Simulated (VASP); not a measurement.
# ScZn (Pm-3m) in VASP: single point with r2SCAN

Aim: the single point of ScZn with r2SCAN.

Program: VASP 6.6.1. These are calculated values, not measurements. Logs are shortened: lines on timing, memory, paths and dates and some standing lists are left out, and cuts for length are marked.

**1. The cell of the first run**

It takes space group Pm-3m (No. 221, cubic). The conventional cell has a = 3.332 Å, b = 3.332 Å, c = 3.332 Å, α = 90.00°, β = 90.00°, γ = 90.00°. Sc (site symmetry m-3m) has 8 Zn at 2.89 Å and 6 Sc at 3.33 Å within 3.8 Å. Zn (site symmetry m-3m) has 8 Sc at 2.89 Å and 6 Zn at 3.33 Å within 3.8 Å.

**2. Single point, r2SCAN**

The input, POSCAR:

```
ScZn
1.0
    3.3315594133      0.0000000000      0.0000000000
    0.0000000000      3.3315594133      0.0000000000
    0.0000000000      0.0000000000      3.3315594133
Sc Zn
1 1
Direct
    0.0000000000      0.0000000000      0.0000000000
    0.5000000000      0.5000000000      0.5000000000
```

The input, INCAR.step1:

```
SYSTEM = ScZn
PREC = Accurate
ENCUT = 520
ISMEAR = -1
SIGMA = 0.05
LREAL = .False.
LASPH = .True.
NELM = 80
NBANDS = 18
GGA = PE
ALGO = Normal
EDIFF = 1E-4
LWAVE = .True.
LCHARG = .False.
```

The input, INCAR.step2:

```
SYSTEM = ScZn
PREC = Accurate
ENCUT = 520
EDIFF = 1E-6
ISMEAR = -1
SIGMA = 0.05
LREAL = .False.
LASPH = .True.
NELM = 80
ALGO = Normal
ISIF = 2
LWAVE = .False.
LCHARG = .False.
METAGGA = R2SCAN
LMIXTAU = .True.
NBANDS = 18
ISTART = 1
```

The input, KPOINTS:

```
Automatic mesh
0
Gamma
  10 10 10
  0 0 0
```

Potentials or basis: VASP PAW PBE potentials, release 64 (Sc_sv, Zn).

The run is started by

```sh
cat potpaw_PBE.64/Sc_sv/POTCAR potpaw_PBE.64/Zn/POTCAR > POTCAR
cp INCAR.step1 INCAR
mpirun -np 1 vasp_std > vasp.out
cp INCAR.step2 INCAR
mpirun -np 1 vasp_std > vasp.out
```

OUTCAR:

```text
SYSTEM = ScZn
   PREC = Accurate
   ENCUT = 520
   EDIFF = 1E-6
   ISMEAR = -1
   LREAL = .False.
   LASPH = .True.
   NELM = 80
   ISIF = 2
   METAGGA = R2SCAN
   ISTART = 1

 ion  position               nearest neighbor table
   1  0.000  0.000  0.000-   2 2.89   2 2.89   2 2.89   2 2.89   2 2.89   2 2.89   2 2.89   2 2.89

   2  0.500  0.500  0.500-   1 2.89   1 2.89   1 2.89   1 2.89   1 2.89   1 2.89   1 2.89   1 2.89

  LATTYP: Found a simple cubic cell.
 ALAT       =     3.3315594133

  Lattice vectors:

 A1 = (   3.3315594133,   0.0000000000,   0.0000000000)
 A2 = (   0.0000000000,   3.3315594133,   0.0000000000)
 A3 = (   0.0000000000,   0.0000000000,   3.3315594133)

Analysis of symmetry for initial positions (statically):
=====================================================================
 Subroutine PRICEL returns:
 Original cell was already a primitive cell.

 Routine SETGRP: Setting up the symmetry group for a
 simple cubic supercell.

 Subroutine GETGRP returns: Found 48 space group operations
 (whereof 48 operations were pure point group operations)
 out of a pool of 48 trial point group operations.

The static configuration has the point symmetry O_h .

Analysis of symmetry for dynamics (positions and initial velocities):
=====================================================================
 Subroutine PRICEL returns:
 Original cell was already a primitive cell.

 Routine SETGRP: Setting up the symmetry group for a
 simple cubic supercell.

 Subroutine GETGRP returns: Found 48 space group operations
 (whereof 48 operations were pure point group operations)
 out of a pool of 48 trial point group operations.

The dynamic configuration has the point symmetry O_h .

 Subroutine INISYM returns: Found 48 space group operations
 (whereof 48 operations are pure point group operations),
 and found     1 'primitive' translations

----------------------------------------------------------------------------------------

                                     Primitive cell

  volume of cell :      36.9779

  direct lattice vectors                    reciprocal lattice vectors
     3.331559413  0.000000000  0.000000000     0.300159738  0.000000000  0.000000000
     0.000000000  3.331559413  0.000000000     0.000000000  0.300159738  0.000000000
     0.000000000  0.000000000  3.331559413     0.000000000  0.000000000  0.300159738

  length of vectors
     3.331559413  3.331559413  3.331559413     0.300159738  0.300159738  0.300159738

  position of ions in fractional coordinates (direct lattice)
     0.000000000  0.000000000  0.000000000
     0.500000000  0.500000000  0.500000000

  ion indices of the primitive-cell ions
   primitive index   ion index
                 1           1
                 2           2

----------------------------------------------------------------------------------------

 KPOINTS: Automatic mesh

Automatic generation of k-mesh.
 Grid dimensions read from file:
 generate k-points for:   10   10   10

 Generating k-lattice:

  Cartesian coordinates                     Fractional coordinates (reciprocal lattice)
     0.030015974  0.000000000  0.000000000     0.100000000  0.000000000  0.000000000
     0.000000000  0.030015974  0.000000000     0.000000000  0.100000000  0.000000000
     0.000000000  0.000000000  0.030015974     0.000000000  0.000000000  0.100000000

  Length of vectors
     0.030015974  0.030015974  0.030015974

  Shift w.r.t. Gamma in fractional coordinates (k-lattice)
     0.000000000  0.000000000  0.000000000

 Subroutine IBZKPT returns following result:
 ===========================================

 Found     56 irreducible k-points:

 Following reciprocal coordinates:
            Coordinates               Weight
  0.000000  0.000000  0.000000      1.000000
  0.100000  0.000000  0.000000      6.000000
  0.200000  0.000000  0.000000      6.000000
  0.300000  0.000000  0.000000      6.000000
  0.400000  0.000000  0.000000      6.000000
  0.500000  0.000000  0.000000      3.000000
[... 16 lines left out ...]
  0.200000  0.100000  0.100000     24.000000
  0.300000  0.100000  0.100000     24.000000
 [... further k-points ...]
   k-points           NKPTS =     56   k-points in BZ     NKDIM =     56   number of bands    NBANDS=     18
   number of dos      NEDOS =    301   number of ions     NIONS =      2
   total plane-waves  NPLWV =  21952
   dimension x,y,z NGX =    28 NGY =   28 NGZ =   28
   dimension x,y,z NGXF=    56 NGYF=   56 NGZF=   56
   ions per type =               1   1
   NGX,Y,Z   is equivalent  to a cutoff of  13.97, 13.97, 13.97 a.u.
   NGXF,Y,Z  is equivalent  to a cutoff of  27.94, 27.94, 27.94 a.u.
 SYSTEM =  ScZn
   PREC   = accura    normal or accurate (medium, high low for compatibility)
   ISTART =      1    job   : 0-new  1-cont  2-samecut
   ICHARG =      0    charge: 1-file 2-atom 10-const
   ISPIN  =      1    spin polarized calculation?
   LNONCOLLINEAR =      F non collinear calculations
   LSORBIT =      F    spin-orbit coupling
   LASPH  =      T    aspherical Exc in radial PAW
   ENCUT  =  520.0 eV  38.22 Ry    6.18 a.u.   6.19  6.19  6.19*2*pi/ulx,y,z
   NELM   =     80;   NELMIN=  2; NELMDL=  0     # of ELM steps
   EDIFF  = 0.1E-05   stopping-criterion for ELM
   LREAL  =      F    real-space projection
   EDIFFG = 0.1E-04   stopping-criterion for IOM
   NSW    =      0    number of steps for IOM
   IBRION =     -1    ionic relax: 0-MD 1-quasi-New 2-CG
   NFREE  =      0    steps in history (QN), initial steepest desc. (CG)
   ISIF   =      2    stress and relaxation
   ISYM   =      2    0-nonsym 1-usesym 2-fastsym
   POTIM  = 0.5000    time-step for ionic-motion
   TEBEG  =    0.0;   TEEND  =   0.0 temperature during run
   PSTRESS=    0.0 pullay stress
   NELECT =      23.0000    total number of electrons
   NUPDOWN=      -1.0000    fix difference up-down
   EMIN   =  10.00;   EMAX   =-10.00  energy-range for DOS
   EFERMI =   0.00;   METHOD = LEGACY
   ISMEAR =    -1;   SIGMA  =   0.05  broadening in eV -4-tet -1-fermi 0-gaus
   EFERMI_NEDOS =   21; number of points for ismear=-14 and -15
   IALGO  =     38    algorithm
   IMIX   =      4    mixing-type and parameters
     AMIX     =   0.40;   BMIX     =  1.00
     AMIX_MAG =   1.60;   BMIX_MAG =  1.00
  volume/ion in A,a.u.               =      18.49       124.77
  Fermi-wavevector in a.u.,A,eV,Ry     =   1.397451  2.640799 26.570395  1.952869
  Thomas-Fermi vector in A             =   2.520706
   LORBIT       =      0    0 simple, 1 ext, 2 COOP (PROOUT), +10 PAW based schemes
   METAGGA = R2SCAN    functional components
   LHFCALC =     F    Hartree Fock is set to
   AEXX    =    0.0000 exact exchange contribution
   IVDW    =     0    specifies the selected vdW correction
   LEPSILON=     F    determine dielectric tensor
   LRPA    =     F    only Hartree local field effects (RPA)
 non-spin polarized calculation
  energy-cutoff  :      520.00
  volume of cell :       36.98
 maximum number of plane-waves:      1021
 NGX is ok and might be reduce to    28
   NGX = 13   NGY = 13   NGZ = 13

 number of electron      22.9999996 magnetization

 Free energy of the ion-electron system (eV)
  ---------------------------------------------------
  ext. energy  EPLUGINS =         0.00000000
  ---------------------------------------------------
  free energy    TOTEN  =       -21.10902121 eV

  energy without entropy =      -21.09610839  energy(sigma->0) =      -21.10256480

 E-fermi :   3.7825     XC(G=0): -11.7836

 val. band max:        3.7539844136   @ k =   0.2000   0.2000   0.1000
 cond. band min:       3.8300752328   @ k =   0.3000   0.2000   0.2000
 fundamental gap:      0.0760908193
 Fermi energy:         3.7825342569

 k-point     1 :       0.0000    0.0000    0.0000
  band No.  band energies     occupation
      1     -48.0558      2.00000
      2     -25.6261      2.00000
      3     -25.6261      2.00000
      4     -25.6261      2.00000
      5      -4.3959      2.00000
      6      -3.7461      2.00000
[... 10 lines left out ...]
     17       9.4740      0.00000
     18       9.4740      0.00000

 k-point     2 :       0.1000    0.0000    0.0000
  band No.  band energies     occupation
      1     -48.0542      2.00000
      2     -25.6448      2.00000
      3     -25.6245      2.00000
      4     -25.6245      2.00000
      5      -4.2389      2.00000
      6      -3.7369      2.00000
[... 10 lines left out ...]
     17       9.9258      0.00000
     18       9.9258      0.00000

 k-point     3 :       0.2000    0.0000    0.0000
  band No.  band energies     occupation
      1     -48.0500      2.00000
      2     -25.6936      2.00000
      3     -25.6203      2.00000
      4     -25.6203      2.00000
      5      -3.8391      2.00000
      6      -3.7130      2.00000
[... 10 lines left out ...]
     17      10.9390      0.00000
     18      10.9390      0.00000

 k-point     4 :       0.3000    0.0000    0.0000
  band No.  band energies     occupation
      1     -48.0448      2.00000
      2     -25.7534      2.00000
      3     -25.6151      2.00000
      4     -25.6151      2.00000
      5      -3.6832      2.00000
      6      -3.6644      2.00000
[... 375 lines left out ...]
      4     -25.6402      2.00000
      5      -3.9386      2.00000
      6      -3.6960      2.00000
[... 10 lines left out ...]
     17       9.5525      0.00000
     18       9.6798      0.00000

 k-point    23 :       0.2000    0.1000    0.1000
  band No.  band energies     occupation
      1     -48.0469      2.00000
      2     -25.6897      2.00000
      3     -25.6378      2.00000
      4     -25.6358      2.00000
      5      -3.6785      2.00000
      6      -3.6758      2.00000
[... 10 lines left out ...]
     17      10.3227      0.00000
     18      10.4592      0.00000

 k-point    24 :       0.3000    0.1000    0.1000
  band No.  band energies     occupation
      1     -48.0418      2.00000
      2     -25.7487      2.00000
      3     -25.6321      2.00000
      4     -25.6305      2.00000
      5      -3.6506      2.00000
      6      -3.6082      2.00000
[... 10 lines left out ...]
     17      11.1741      0.00000
     18      11.4749      0.00000

 [... further k-points ...]

------------------------ aborting loop because EDIFF is reached ----------------------------------------

  FORCE on cell =-STRESS in cart. coord.  units (eV):
  Direction    XX          YY          ZZ          XY          YZ          ZX
  --------------------------------------------------------------------------------------
  -------------------------------------------------------------------------------------
  Total        0.0829008      0.0829008      0.0829008     -0.0000000     -0.0000000      0.0000000
  in kB        3.5919194      3.5919194      3.5919194     -0.0000000     -0.0000000      0.0000000
  external PRESSURE =       3.5919194 kB  Pullay stress =       0.0000000 kB

 VOLUME and BASIS-vectors are now :
 -----------------------------------------------------------------------------
  energy-cutoff  :      520.00
  volume of cell :       36.98
      direct lattice vectors                 reciprocal lattice vectors
     3.331559413  0.000000000  0.000000000     0.300159738  0.000000000  0.000000000
     0.000000000  3.331559413  0.000000000     0.000000000  0.300159738  0.000000000
     0.000000000  0.000000000  3.331559413     0.000000000  0.000000000  0.300159738

 POSITION                                       TOTAL-FORCE (eV/Angst)
 -----------------------------------------------------------------------------------
      0.00000      0.00000      0.00000         0.000000      0.000000      0.000000
      1.66578      1.66578      1.66578         0.000000      0.000000      0.000000
 -----------------------------------------------------------------------------------
    total drift:                                0.000000      0.000000      0.000000

  FREE ENERGIE OF THE ION-ELECTRON SYSTEM (eV)
  ---------------------------------------------------
  free  energy   TOTEN  =       -21.1090212088 eV

  energy  without entropy=      -21.0961083895  energy(sigma->0) =      -21.10256480
```

It took 80 s on 1 thread of Intel Xeon Platinum 8488C (Sapphire Rapids), shared host; peak memory 0.18 GiB.

What came out:

```yaml
Free_energy: -21.1090 eV
Pressure: 0.4 GPa
Band_gap_on_the_k_mesh: zero (an odd number of electrons rules out a gap without spin polarisation)
```

Levels at points of the mesh, in eV from the Fermi level:
```csv
k point,band 9,band 10,band 11,band 12,band 13,band 14,band 15,band 16
"(0.00, 0.00, 0.00)",-7.19,-7.19,0.16,0.16,3.16,3.16,3.16,5.69
"(0.50, 0.00, 0.00)",-7.16,-4.76,-3.90,0.50,1.34,1.34,3.19,4.19
"(0.50, 0.50, 0.00)",-7.02,-3.77,-0.81,-0.81,0.35,2.29,2.29,3.91
"(0.50, 0.50, 0.50)",-7.01,-1.86,-1.86,-1.86,0.97,3.98,3.98,5.26
```

Caveat: the PAW data sets were made with another functional, which shifts forces and pressure a little.

The gap in the log of VASP goes by the Fermi energy; the results here count the filled bands.